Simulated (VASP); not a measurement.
# SiOs: Os into a neighbouring Os vacancy, part 3 of 4

Aim: the barrier for one hop in SiOs: Os into a neighbouring Os vacancy. The start is a cell from a database of measured crystal structures.

VASP 6.6.1; PBEsol; plane waves and PAW (Os, Si).

So far. Step 2 (Relax the host): The run ended after 14 ionic steps, 0.170 eV below its first step, once forces and stress met EDIFFG = -0.02. Step 3 (Relax the start): The run ended after 10 ionic steps, 0.712 eV below its first step, once the forces on the free atoms met EDIFFG = -0.05.

## Step 4: Relax the end

The end state is relaxed in the same way, so that both ends share their errors.

Contents of INCAR:

```
SYSTEM = Si8Os7
PREC = Normal
ENCUT = 280
EDIFF = 1E-05
NELM = 120
ISMEAR = 0
SIGMA = 0.05
LREAL = Auto
ALGO = Fast
GGA = PS
NBANDS = 59
LORBIT = 11
LWAVE = .FALSE.
LCHARG = .FALSE.
NCORE = 3
IBRION = 2
NSW = 60
ISIF = 2
EDIFFG = -0.05
POTIM = 0.4
MAXMIX = 40
ISYM = 0
```

Contents of POSCAR:

```
Si8Os7
1.0
    0.0000000000      4.7456742864      4.7456742864
    4.7456742864      0.0000000000      4.7456742864
    4.7456742864      4.7456742864      0.0000000000
Os Si
7 8
Direct
    0.5620880479      0.8092160344      0.0646241456
    0.0645839117      0.3102060398      0.5657340107
    0.8123659290      0.0589585999      0.5641553000
    0.5610970562      0.0693190619      0.3078238210
    0.0600306028      0.5652087307      0.8081444944
    0.0616722785      0.0607506432      0.0660395837
    0.5650515813      0.5595435860      0.5623517608
    0.4160399725      0.2401912870      0.9239810694
    0.9198276439      0.7420983197      0.4221536145
    0.2485974817      0.9156504842      0.4177525978
    0.7390320929      0.4179028352      0.9226928924
    0.9193361951      0.4207514519      0.2419647727
    0.4120471327      0.9197361647      0.7442597246
    0.4166310499      0.4174908814      0.4230538775
    0.9203382029      0.9184559736      0.9183597564
```

Contents of KPOINTS:

```
Automatic mesh
0
Gamma
2 2 2
0 0 0
```

PAW data sets: Os and Si (PBE family, release 64).

Run with:

```bash
$ mpirun -np 3 vasp_std
```

The log of the run:

```text
[... set-up lines as in an earlier step ...]
 entering main loop
       N       E                     dE             d eps       ncg     rms          rms(c)
DAV:   1     0.224371963893E+03    0.22437E+03   -0.26470E+04   944   0.815E+02
DAV:   2    -0.116060761869E+03   -0.34043E+03   -0.32049E+03  1097   0.260E+02
DAV:   3    -0.141964635883E+03   -0.25904E+02   -0.25154E+02  1240   0.591E+01
DAV:   4    -0.142685873757E+03   -0.72124E+00   -0.71517E+00  1192   0.106E+01
DAV:   5    -0.142706159972E+03   -0.20286E-01   -0.20247E-01  1224   0.153E+00    0.557E+01
RMM:   6    -0.137078806096E+03    0.56274E+01   -0.15869E+01   947   0.131E+01    0.177E+01
RMM:   7    -0.136602693755E+03    0.47611E+00   -0.61186E+00   978   0.871E+00    0.119E+01
RMM:   8    -0.136494453214E+03    0.10824E+00   -0.10761E+00  1013   0.347E+00    0.398E+00
RMM:   9    -0.136472365033E+03    0.22088E-01   -0.26711E-01   944   0.220E+00    0.264E+00
RMM:  10    -0.136461739269E+03    0.10626E-01   -0.68576E-02   986   0.106E+00    0.152E+00
RMM:  11    -0.136462176773E+03   -0.43750E-03   -0.17972E-02  1019   0.428E-01    0.101E+00
RMM:  12    -0.136462389529E+03   -0.21276E-03   -0.32631E-03  1047   0.178E-01    0.630E-01
RMM:  13    -0.136462340730E+03    0.48799E-04   -0.11856E-03   948   0.122E-01    0.109E-01
RMM:  14    -0.136462308951E+03    0.31779E-04   -0.32939E-04   979   0.689E-02    0.253E-02
RMM:  15    -0.136462312875E+03   -0.39236E-05   -0.90787E-05   930   0.275E-02
   1 F= -.13646231E+03 E0= -.13646156E+03  d E =-.136462E+03
 curvature:   0.00 expect dE= 0.000E+00 dE for cont linesearch  0.000E+00
 trial: gam= 0.00000 g(F)=  0.596E+00 g(S)=  0.000E+00 ort = 0.000E+00 (trialstep = 0.100E+01)
 search vector abs. value=  0.596E+00
 bond charge predicted
       N       E                     dE             d eps       ncg     rms          rms(c)
DAV:   1    -0.136829295171E+03   -0.36699E+00   -0.59929E+01   962   0.250E+01    0.166E+00
RMM:   2    -0.136853889747E+03   -0.24595E-01   -0.65522E-01   944   0.346E+00    0.109E+00
RMM:   3    -0.136857623497E+03   -0.37338E-02   -0.11361E-01  1019   0.120E+00    0.630E-01
RMM:   4    -0.136855858075E+03    0.17654E-02   -0.20701E-02   966   0.517E-01    0.363E-01
RMM:   5    -0.136855553523E+03    0.30455E-03   -0.66329E-03  1015   0.276E-01    0.157E-01
RMM:   6    -0.136855560072E+03   -0.65489E-05   -0.15192E-03   993   0.134E-01    0.110E-01
RMM:   7    -0.136855570320E+03   -0.10248E-04   -0.36902E-04  1044   0.661E-02    0.651E-02
RMM:   8    -0.136855575994E+03   -0.56738E-05   -0.10086E-04   970   0.295E-02    0.321E-02
RMM:   9    -0.136855569612E+03    0.63822E-05   -0.23871E-05   641   0.198E-02
   2 F= -.13685557E+03 E0= -.13685071E+03  d E =-.393257E+00
[...]
3 F= -.13691462E+03 E0= -.13690706E+03  d E =-.452308E+00
[...]
4 F= -.13705480E+03 E0= -.13704659E+03  d E =-.140175E+00
[...]
5 F= -.13707212E+03 E0= -.13706371E+03  d E =-.157497E+00
[...]
6 F= -.13708780E+03 E0= -.13707934E+03  d E =-.156834E-01
[...]
7 F= -.13708809E+03 E0= -.13707969E+03  d E =-.159751E-01
 curvature:  -0.77 expect dE=-0.210E-02 dE for cont linesearch -0.597E-07
 trial: gam= 0.11910 g(F)=  0.271E-02 g(S)=  0.000E+00 ort = 0.436E-04 (trialstep = 0.127E+01)
 search vector abs. value=  0.307E-02
 bond charge predicted
       N       E                     dE             d eps       ncg     rms          rms(c)
DAV:   1    -0.137090313433E+03   -0.22224E-02   -0.53299E-01   950   0.238E+00    0.113E-01
RMM:   2    -0.137090451213E+03   -0.13778E-03   -0.34756E-03   944   0.268E-01    0.109E-01
RMM:   3    -0.137090463538E+03   -0.12324E-04   -0.93907E-04  1025   0.915E-02    0.554E-02
RMM:   4    -0.137090461669E+03    0.18684E-05   -0.12611E-04   976   0.393E-02    0.672E-02
RMM:   5    -0.137090462642E+03   -0.97266E-06   -0.29074E-05   659   0.186E-02
   8 F= -.13709046E+03 E0= -.13708210E+03  d E =-.237016E-02
 trial-energy change:   -0.002370  1 .order   -0.002329   -0.003443   -0.001214
 step:   1.8613(harm=  1.9588)  dis= 0.00686  next Energy=  -137.090751 (dE=-0.266E-02)
 reached required accuracy - stopping structural energy minimisation
```

Elapsed: 51 s, on 3 MPI ranks of Intel Xeon 6975P-C (Granite Rapids), shared host; peak memory 0.39 GiB.

OUTCAR, selected parts (step 4):

```text
 Found      8 irreducible k-points:

   NELECT =      88.0000    total number of electrons

 E-fermi :   9.3110

 k-point     1 :       0.0000    0.0000    0.0000
  band No.  band energies     occupation
    ...
     41       8.7905      2.00000
     42       8.7947      2.00000
     43       8.8429      2.00000
     44       9.3277      0.63520
     45       9.3298      0.59390
     46      10.4514      0.00000
     47      10.4989      0.00000
     48      10.5996      0.00000
     49      10.6040      0.00000
     50      11.0666      0.00000
    ...

 k-point     2 :       0.5000    0.0000    0.0000
  band No.  band energies     occupation
    ...
     39       8.0158      2.00000
     40       8.2922      2.00000
     41       8.2944      2.00000
     42       8.6319      2.00000
     43       8.6356      2.00000
     44       9.5148      0.00000
     45       9.5188      0.00000
     46      10.2957      0.00000
     47      10.7767      0.00000
     48      10.7827      0.00000
    ...

  Total      -13.2717978    -13.3159622    -13.2904237     -0.8679683      0.8853056     -0.8561811
  in kB      -99.4755980    -99.8066218    -99.6152046     -6.5056496      6.6355969     -6.4173015
  external PRESSURE =     -99.6324748 kB  Pullay stress =       0.0000000 kB

 POSITION                                       TOTAL-FORCE (eV/Angst)
 -----------------------------------------------------------------------------------
      4.08544      3.01933      6.43823         0.023242     -0.012816      0.015594
      4.15197      2.97684      1.77467         0.019675     -0.021495      0.021404
      3.00123      6.49268      4.11281         0.001405      0.009729      0.003148
      1.73060      4.07329      3.02628         0.005165      0.012996     -0.037762
      6.51650      4.15706      2.96421         0.023017      0.029001     -0.028893
      0.59157      0.59907      0.59418        -0.022438     -0.025908     -0.012580
      5.41877      5.40845      5.38452         0.015875     -0.034419     -0.008824
      5.60136      6.42103      3.18605        -0.000376     -0.006924      0.006377
      5.47462      6.35250      7.91410        -0.022851     -0.009024      0.024750
      6.35868      3.13129      5.49772         0.021171      0.006591     -0.007527
      6.47054      7.77326      5.38924        -0.020350      0.004838      0.016709
      3.14139      5.54995      6.38690         0.003470      0.035542      0.012754
      7.81993      5.56656      6.25616        -0.004378      0.004946      0.005931
      3.92970      3.89685      4.03719        -0.011610     -0.015713     -0.003047
      8.68941      8.76542      8.71743        -0.031016      0.022655     -0.008034
 -----------------------------------------------------------------------------------
    total drift:                               -0.035324      0.041265      0.029868

  FREE ENERGIE OF THE ION-ELECTRON SYSTEM (eV)
  ---------------------------------------------------
  free  energy   TOTEN  =      -137.0904626418 eV

  energy  without entropy=     -137.0737319146  energy(sigma->0) =     -137.08209728

 total charge
# of ion       s       p       d       tot
------------------------------------------
    1        0.584   0.708   6.314   7.606
    2        0.576   0.683   6.300   7.559
    3        0.570   0.695   6.302   7.567
    4        0.584   0.708   6.314   7.606
    5        0.576   0.683   6.301   7.560
    6        0.576   0.683   6.301   7.560
    7        0.584   0.708   6.313   7.606
    8        0.731   0.835   0.000   1.566
    9        0.740   0.876   0.000   1.616
   10        0.716   0.870   0.000   1.586
   11        0.709   0.846   0.000   1.555
   12        0.740   0.876   0.000   1.615
   13        0.732   0.835   0.000   1.566
   14        0.731   0.835   0.000   1.566
   15        0.740   0.876   0.000   1.616
--------------------------------------------------
tot          9.888  11.718  44.145  65.751

[... 6 parts as in an earlier step ...]

[... 6 further parts left out ...]
```

CONTCAR:

```
Si8Os7
   1.00000000000000
     0.0000000000000000    4.7456742863999999    4.7456742863999999
     4.7456742863999999    0.0000000000000000    4.7456742863999999
     4.7456742863999999    4.7456742863999999    0.0000000000000000
  Os              Si
     7     8
Direct
     0.5660010857345441    0.7906503151472122    0.0702257413026673
     0.0631674186964066    0.3107884841050852    0.5641064408839570
     0.8011782233456297    0.0654651532940789    0.5669479337668685
     0.5656712609850717    0.0720220560210730    0.2926459785399724
     0.0637178620864813    0.5608958294438708    0.8122500686647132
     0.0633931812670935    0.0618122483055290    0.0628414215086218
     0.5662207330704642    0.5683959951815214    0.5734374282658166
     0.4220399891069472    0.2493197171113056    0.9309877969675969
     0.9263155312033448    0.7413295131959698    0.4122723266079650
     0.2391998027131756    0.9192692551473490    0.4206204779891325
     0.7050597148067151    0.4305522474417058    0.9329082649419945
     0.9266809331893748    0.4191547982731517    0.2427939861218718
     0.4217303823970319    0.8965565248534477    0.7512452986921545
     0.4218936377886178    0.4288155106065636    0.3992437615744373
     0.9264694226090924    0.9104524454721439    0.9205644956722291
```

The steps of the relaxation:

| step | energy less that of the first step (eV) | largest force (eV/Å) |
| --- | --- | --- |
| 1 | 0.0000 | 1.7465 |
| 2 | -0.3933 | 1.0056 |
| 3 | -0.4523 | 0.8793 |
| 4 | -0.5925 | 0.4009 |
| 5 | -0.6098 | 0.4395 |
| 6 | -0.6255 | 0.0887 |
| 7 | -0.6258 | 0.1116 |
| 8 | -0.6282 | 0.0470 |

The atoms that moved most (Å):

| atom | dx | dy | dz | length |
| --- | --- | --- | --- | --- |
| Si11 | 0.109 | -0.113 | -0.101 | 0.186 |
| Si14 | -0.059 | -0.088 | 0.079 | 0.132 |
| Si13 | -0.077 | 0.079 | -0.064 | 0.128 |
| Si8 | 0.077 | 0.062 | 0.072 | 0.122 |
| Os7 | 0.095 | 0.058 | 0.048 | 0.121 |
| Os1 | -0.062 | 0.045 | -0.070 | 0.103 |
| Os4 | -0.059 | -0.050 | 0.035 | 0.085 |
| Os3 | 0.044 | -0.040 | -0.022 | 0.063 |

Final coordinates:

```xyz
15
Lattice="0.0000 4.7457 4.7457 4.7457 0.0000 4.7457 4.7457 4.7457 0.0000" Properties=species:S:1:pos:R:3 pbc="T T T"
Os    4.0854    3.0193    6.4382
Os    4.1520    2.9768    1.7747
Os    3.0012    6.4927    4.1128
Os    1.7306    4.0733    3.0263
Os    6.5165    4.1571    2.9642
Os    0.5916    0.5991    0.5942
Os    5.4188    5.4084    5.3845
Si    5.6014    6.4210    3.1861
Si    5.4746    6.3525    7.9141
Si    6.3587    3.1313    5.4977
Si    6.4705    7.7733    5.3892
Si    3.1414    5.5499    6.3869
Si    7.8199    5.5666    6.2562
Si    3.9297    3.8969    4.0372
Si    8.6894    8.7654    8.7174
```

This step gave:

| Quantity | Value |
| --- | --- |
| electronic cycles | 61 |
| free energy (TOTEN) | -137.0905 eV |
| energy at zero smearing | -137.0821 eV |
| Fermi energy | 9.311 eV |

The run ended after 8 ionic steps, 0.628 eV below its first step, once the forces on the free atoms met EDIFFG = -0.05.

(Part 3 of 4 ends here.)

[Lines on the potential files, build, host, timing and source positions are cut from VASP's logs without a mark.]

[Logs are printed without paths, hosts, clocks, repeated set-up lines and the standing remarks that a program may print on its own settings, such as how far it seeks lower states.]

[Hosts, paths, dates, database ids (printed as entryN), source tags and the programs' standing remarks are cut or masked in the printed files.]

[Runs that stopped without an error message from VASP are left out.]
